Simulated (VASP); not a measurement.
# TaCo3 (Pm-3m) in VASP: single point with PBEsol

Aim: the single point of TaCo3 with PBEsol.

Everything below comes from runs of VASP 6.6.1. Logs are shortened: lines on timing, memory, paths and dates and some standing lists are left out, and cuts for length are marked.

### Step 1. The cell of the first run

The structure is cubic, space group Pm-3m (No. 221). The conventional cell has a = 3.670 Å, b = 3.670 Å, c = 3.670 Å, α = 90.00°, β = 90.00°, γ = 90.00°. Ta (site symmetry m-3m) has 12 Co at 2.60 Å within 3.4 Å. Within 3.4 Å of Co (site symmetry 4/mmm) lie 4 Ta at 2.60 Å and 8 Co at 2.60 Å.

### Step 2. Single point, PBEsol, collinear spin, ferromagnetic start

Contents of INCAR:

```
SYSTEM = TaCo3
  PREC = Accurate
  ENCUT = 600
  EDIFF = 1E-6
  ISMEAR = -1
  SIGMA = 0.1
  LREAL = .FALSE.
  LASPH = .TRUE.
  NELM = 200
  ALGO = Normal
  ISIF = 2
  LWAVE = .FALSE.
  LCHARG = .FALSE.
  ISPIN = 2
  MAGMOM = 0 3.2 3.2 3.2
  LORBIT = 11
  LMAXMIX = 4
  GGA = PS
  NBANDS = 31
  GGA_COMPAT = .FALSE.
```

Contents of KPOINTS:

```
Automatic mesh
0
G
  6 6 6
  0 0 0
```

Contents of POSCAR:

```
TaCo3
1.0
    3.6700000000      0.0000000000      0.0000000000
    0.0000000000      3.6700000000      0.0000000000
    0.0000000000      0.0000000000      3.6700000000
Ta Co
1 3
Direct
    0.0000000000      0.0000000000      0.0000000000
    0.0000000000      0.5000000000      0.5000000000
    0.5000000000      0.0000000000      0.5000000000
    0.5000000000      0.5000000000      0.0000000000
```

Potentials or basis: VASP PAW PBE potentials, release 64 (Ta_pv, Co).

Command:

```
> cat potpaw_PBE.64/Ta_pv/POTCAR potpaw_PBE.64/Co/POTCAR > POTCAR
> mpirun -np 1 vasp_std > vasp.out
```

OUTCAR:

```text
SYSTEM = TaCo3
   PREC = Accurate
   ENCUT = 600
   EDIFF = 1E-6
   ISMEAR = -1
   LREAL = .FALSE.
   LASPH = .TRUE.
   NELM = 200
   ISIF = 2
   ISPIN = 2
   LORBIT = 11
   GGA = PS

 ion  position               nearest neighbor table
   1  0.000  0.000  0.000-   2 2.60   3 2.60   4 2.60   2 2.60   3 2.60   2 2.60   4 2.60   2 2.60
                             3 2.60   4 2.60   3 2.60   4 2.60
   2  0.000  0.500  0.500-   1 2.60   3 2.60   4 2.60   1 2.60   4 2.60   1 2.60   3 2.60   1 2.60
                             3 2.60   4 2.60   4 2.60   3 2.60
   3  0.500  0.000  0.500-   1 2.60   2 2.60   4 2.60   1 2.60   4 2.60   2 2.60   4 2.60   4 2.60
                             1 2.60   2 2.60   1 2.60   2 2.60
   4  0.500  0.500  0.000-   1 2.60   2 2.60   3 2.60   2 2.60   3 2.60   1 2.60   3 2.60   3 2.60
                             1 2.60   2 2.60   2 2.60   1 2.60

  LATTYP: Found a simple cubic cell.
 ALAT       =     3.6700000000

  Lattice vectors:

 A1 = (   3.6700000000,   0.0000000000,   0.0000000000)
 A2 = (   0.0000000000,   3.6700000000,   0.0000000000)
 A3 = (   0.0000000000,   0.0000000000,   3.6700000000)

Analysis of symmetry for initial positions (statically):
=====================================================================
 Subroutine PRICEL returns:
 Original cell was already a primitive cell.

 Routine SETGRP: Setting up the symmetry group for a
 simple cubic supercell.

 Subroutine GETGRP returns: Found 48 space group operations
 (whereof 48 operations were pure point group operations)
 out of a pool of 48 trial point group operations.

The static configuration has the point symmetry O_h .

Analysis of symmetry for dynamics (positions and initial velocities):
=====================================================================
 Subroutine PRICEL returns:
 Original cell was already a primitive cell.

 Routine SETGRP: Setting up the symmetry group for a
 simple cubic supercell.

 Subroutine GETGRP returns: Found 48 space group operations
 (whereof 48 operations were pure point group operations)
 out of a pool of 48 trial point group operations.

The dynamic configuration has the point symmetry O_h .

Analysis of structural, dynamic, and magnetic symmetry:
=====================================================================
 Subroutine PRICEL returns:
 Original cell was already a primitive cell.

 Routine SETGRP: Setting up the symmetry group for a
 simple cubic supercell.

 Subroutine GETGRP returns: Found 48 space group operations
 (whereof 48 operations were pure point group operations)
 out of a pool of 48 trial point group operations.

The overall configuration has the point symmetry O_h .

 Subroutine INISYM returns: Found 48 space group operations
 (whereof 48 operations are pure point group operations),
 and found     1 'primitive' translations

----------------------------------------------------------------------------------------

                                     Primitive cell

  volume of cell :      49.4309

  direct lattice vectors                    reciprocal lattice vectors
     3.670000000  0.000000000  0.000000000     0.272479564  0.000000000  0.000000000
     0.000000000  3.670000000  0.000000000     0.000000000  0.272479564  0.000000000
     0.000000000  0.000000000  3.670000000     0.000000000  0.000000000  0.272479564

  length of vectors
     3.670000000  3.670000000  3.670000000     0.272479564  0.272479564  0.272479564

  position of ions in fractional coordinates (direct lattice)
     0.000000000  0.000000000  0.000000000
     0.000000000  0.500000000  0.500000000
     0.500000000  0.000000000  0.500000000
     0.500000000  0.500000000  0.000000000

  ion indices of the primitive-cell ions
   primitive index   ion index
                 1           1
                 2           2
                 3           3
                 4           4

----------------------------------------------------------------------------------------

 KPOINTS: Automatic mesh

Automatic generation of k-mesh.
 Grid dimensions read from file:
 generate k-points for:    6    6    6

 Generating k-lattice:

  Cartesian coordinates                     Fractional coordinates (reciprocal lattice)
     0.045413261  0.000000000  0.000000000     0.166666667  0.000000000  0.000000000
     0.000000000  0.045413261  0.000000000     0.000000000  0.166666667  0.000000000
     0.000000000  0.000000000  0.045413261     0.000000000  0.000000000  0.166666667

  Length of vectors
     0.045413261  0.045413261  0.045413261

  Shift w.r.t. Gamma in fractional coordinates (k-lattice)
     0.000000000  0.000000000  0.000000000

 Subroutine IBZKPT returns following result:
 ===========================================

 Found     20 irreducible k-points:

 Following reciprocal coordinates:
            Coordinates               Weight
  0.000000  0.000000  0.000000      1.000000
  0.166667  0.000000  0.000000      6.000000
  0.333333  0.000000  0.000000      6.000000
  0.500000  0.000000  0.000000      3.000000
  0.166667  0.166667  0.000000     12.000000
  0.333333  0.166667  0.000000     24.000000
[... 12 lines left out ...]
  0.500000  0.500000  0.333333      6.000000
  0.500000  0.500000  0.500000      1.000000
   k-points           NKPTS =     20   k-points in BZ     NKDIM =     20   number of bands    NBANDS=     31
   number of dos      NEDOS =    301   number of ions     NIONS =      4
   total plane-waves  NPLWV =  27000
   dimension x,y,z NGX =    30 NGY =   30 NGZ =   30
   dimension x,y,z NGXF=    60 NGYF=   60 NGZF=   60
   ions per type =               1   3
   NGX,Y,Z   is equivalent  to a cutoff of  13.59, 13.59, 13.59 a.u.
   NGXF,Y,Z  is equivalent  to a cutoff of  27.18, 27.18, 27.18 a.u.
 SYSTEM =  TaCo3
   PREC   = accura    normal or accurate (medium, high low for compatibility)
   ISTART =      0    job   : 0-new  1-cont  2-samecut
   ICHARG =      2    charge: 1-file 2-atom 10-const
   ISPIN  =      2    spin polarized calculation?
   LNONCOLLINEAR =      F non collinear calculations
   LSORBIT =      F    spin-orbit coupling
   LASPH  =      T    aspherical Exc in radial PAW
   ENCUT  =  600.0 eV  44.10 Ry    6.64 a.u.   7.33  7.33  7.33*2*pi/ulx,y,z
   NELM   =    200;   NELMIN=  2; NELMDL= -5     # of ELM steps
   EDIFF  = 0.1E-05   stopping-criterion for ELM
   LREAL  =      F    real-space projection
   EDIFFG = 0.1E-04   stopping-criterion for IOM
   NSW    =      0    number of steps for IOM
   IBRION =     -1    ionic relax: 0-MD 1-quasi-New 2-CG
   NFREE  =      0    steps in history (QN), initial steepest desc. (CG)
   ISIF   =      2    stress and relaxation
   ISYM   =      2    0-nonsym 1-usesym 2-fastsym
   POTIM  = 0.5000    time-step for ionic-motion
   TEBEG  =    0.0;   TEEND  =   0.0 temperature during run
   PSTRESS=    0.0 pullay stress
   NELECT =      38.0000    total number of electrons
   NUPDOWN=      -1.0000    fix difference up-down
   EMIN   =  10.00;   EMAX   =-10.00  energy-range for DOS
   EFERMI =   0.00;   METHOD = LEGACY
   ISMEAR =    -1;   SIGMA  =   0.10  broadening in eV -4-tet -1-fermi 0-gaus
   EFERMI_NEDOS =   21; number of points for ismear=-14 and -15
   IALGO  =     38    algorithm
   IMIX   =      4    mixing-type and parameters
     AMIX     =   0.40;   BMIX     =  1.00
     AMIX_MAG =   1.60;   BMIX_MAG =  1.00
  volume/ion in A,a.u.               =      12.36        83.39
  Fermi-wavevector in a.u.,A,eV,Ry     =   1.499696  2.834015 30.600711  2.249089
  Thomas-Fermi vector in A             =   2.611293
   LORBIT       =     11    0 simple, 1 ext, 2 COOP (PROOUT), +10 PAW based schemes
   GGA     = PS    functional components
   LHFCALC =     F    Hartree Fock is set to
   AEXX    =    0.0000 exact exchange contribution
   IVDW    =     0    specifies the selected vdW correction
   LEPSILON=     F    determine dielectric tensor
   LRPA    =     F    only Hartree local field effects (RPA)
 spin polarized calculation
  energy-cutoff  :      600.00
  volume of cell :       49.43
 maximum number of plane-waves:      1671
 NGX is ok and might be reduce to    30
   NGX = 15   NGY = 15   NGZ = 15

 number of electron      38.0000028 magnetization       0.0170881

 Free energy of the ion-electron system (eV)
  ---------------------------------------------------
  ext. energy  EPLUGINS =         0.00000000
  ---------------------------------------------------
  free energy    TOTEN  =       -36.76979383 eV

  energy without entropy =      -36.61955847  energy(sigma->0) =      -36.69467615

 E-fermi :   8.5745     XC(G=0): -13.4090

 val. band max:        8.5710397495   @ k =   0.5000   0.3333   0.1667
 cond. band min:       8.6098307274   @ k =   0.1667   0.1667   0.1667
 fundamental gap:      0.0387909780
 Fermi energy:         8.5745461529

 spin component 1

 k-point     1 :       0.0000    0.0000    0.0000
  band No.  band energies     occupation
      1     -25.6944      1.00000
      2     -25.6944      1.00000
      3     -25.6944      1.00000
      4      -0.0514      1.00000
      5       3.6593      1.00000
      6       3.6593      1.00000
[... 669 lines left out ...]
     30      18.7944      0.00000
     31      18.7944      0.00000
 Fermi energy:         8.5745461529

 spin component 2

 k-point     1 :       0.0000    0.0000    0.0000
  band No.  band energies     occupation
      1     -25.6958      1.00000
      2     -25.6958      1.00000
      3     -25.6958      1.00000
      4      -0.0521      1.00000
      5       3.6612      1.00000
      6       3.6612      1.00000
[... 669 lines left out ...]
     30      18.7952      0.00000
     31      18.7952      0.00000

------------------------ aborting loop because EDIFF is reached ----------------------------------------

  FORCE on cell =-STRESS in cart. coord.  units (eV):
  Direction    XX          YY          ZZ          XY          YZ          ZX
  --------------------------------------------------------------------------------------
  -------------------------------------------------------------------------------------
  Total       -4.8278797     -4.8278797     -4.8278797     -0.0000000     -0.0000000      0.0000000
  in kB     -156.4836004   -156.4836004   -156.4836004     -0.0000000     -0.0000000      0.0000000
  external PRESSURE =    -156.4836004 kB  Pullay stress =       0.0000000 kB

 VOLUME and BASIS-vectors are now :
 -----------------------------------------------------------------------------
  energy-cutoff  :      600.00
  volume of cell :       49.43
      direct lattice vectors                 reciprocal lattice vectors
     3.670000000  0.000000000  0.000000000     0.272479564  0.000000000  0.000000000
     0.000000000  3.670000000  0.000000000     0.000000000  0.272479564  0.000000000
     0.000000000  0.000000000  3.670000000     0.000000000  0.000000000  0.272479564

 POSITION                                       TOTAL-FORCE (eV/Angst)
 -----------------------------------------------------------------------------------
      0.00000      0.00000      0.00000         0.000000      0.000000      0.000000
      0.00000      1.83500      1.83500         0.000000      0.000000      0.000000
      1.83500      0.00000      1.83500         0.000000      0.000000      0.000000
      1.83500      1.83500      0.00000         0.000000      0.000000      0.000000
 -----------------------------------------------------------------------------------
    total drift:                                0.000000      0.000000     -0.000000

  FREE ENERGIE OF THE ION-ELECTRON SYSTEM (eV)
  ---------------------------------------------------
  free  energy   TOTEN  =       -36.7697938282 eV

  energy  without entropy=      -36.6195584687  energy(sigma->0) =      -36.69467615

 total charge

# of ion       s       p       d       tot
------------------------------------------
    1        0.401   6.206   2.288   8.895
    2        0.490   0.513   7.337   8.340
    3        0.490   0.513   7.337   8.340
    4        0.490   0.513   7.337   8.340
--------------------------------------------------
tot          1.871   7.746  24.299  33.916

 magnetization (x)

# of ion       s       p       d       tot
------------------------------------------
    1       -0.000  -0.000  -0.002  -0.002
    2       -0.000  -0.000   0.007   0.007
    3       -0.000  -0.000   0.007   0.007
    4       -0.000  -0.000   0.007   0.007
--------------------------------------------------
tot         -0.000  -0.001   0.019   0.018
```

It took 5.3 min on 1 thread of Intel Xeon 8481C, shared host; peak memory 0.22 GiB.

What came out:

```
Free energy                                           : -36.7698 eV
Pressure                                              : -15.6 GPa
Band gap on the k mesh                                : zero (filled and empty bands overlap)
Net moment                                            : 0.02 μB per cell
Valence electrons inside the program's atomic spheres : Ta 8.89; Co 8.34
```

Levels at points of the mesh, in eV from the Fermi level:
Spin up:
| k point | band 17 | band 18 | band 19 | band 20 | band 21 | band 22 |
| --- | --- | --- | --- | --- | --- | --- |
| (0.00, 0.00, 0.00) | 0.47 | 0.47 | 0.47 | 2.49 | 2.49 | 2.96 |
| (0.50, 0.00, 0.00) | -0.73 | -0.70 | -0.07 | 0.47 | 0.82 | 0.82 |
| (0.50, 0.50, 0.00) | -0.85 | -0.85 | -0.64 | -0.46 | 1.52 | 1.52 |
| (0.50, 0.50, 0.50) | 0.26 | 0.26 | 0.26 | 0.65 | 0.65 | 0.65 |
Spin down:
| k point | band 16 | band 17 | band 18 | band 19 | band 20 | band 21 | band 22 | band 23 |
| --- | --- | --- | --- | --- | --- | --- | --- | --- |
| (0.00, 0.00, 0.00) | 0.20 | 0.48 | 0.48 | 0.48 | 2.50 | 2.50 | 2.96 | 2.96 |
| (0.50, 0.00, 0.00) | -0.73 | -0.73 | -0.69 | -0.06 | 0.48 | 0.82 | 0.82 | 1.70 |
| (0.50, 0.50, 0.00) | -1.01 | -0.84 | -0.84 | -0.63 | -0.45 | 1.53 | 1.53 | 1.79 |
| (0.50, 0.50, 0.50) | -0.18 | 0.27 | 0.27 | 0.27 | 0.65 | 0.65 | 0.65 | 1.98 |

Caveat: the cell stands under tension; the moments typed at the start vanished in this run; the PAW data sets were made with another functional, which shifts forces and pressure a little; spin-orbit coupling is left out, which moves the levels of the heavy elements.

The gap in the log of VASP goes by the Fermi energy; the results here count the filled bands.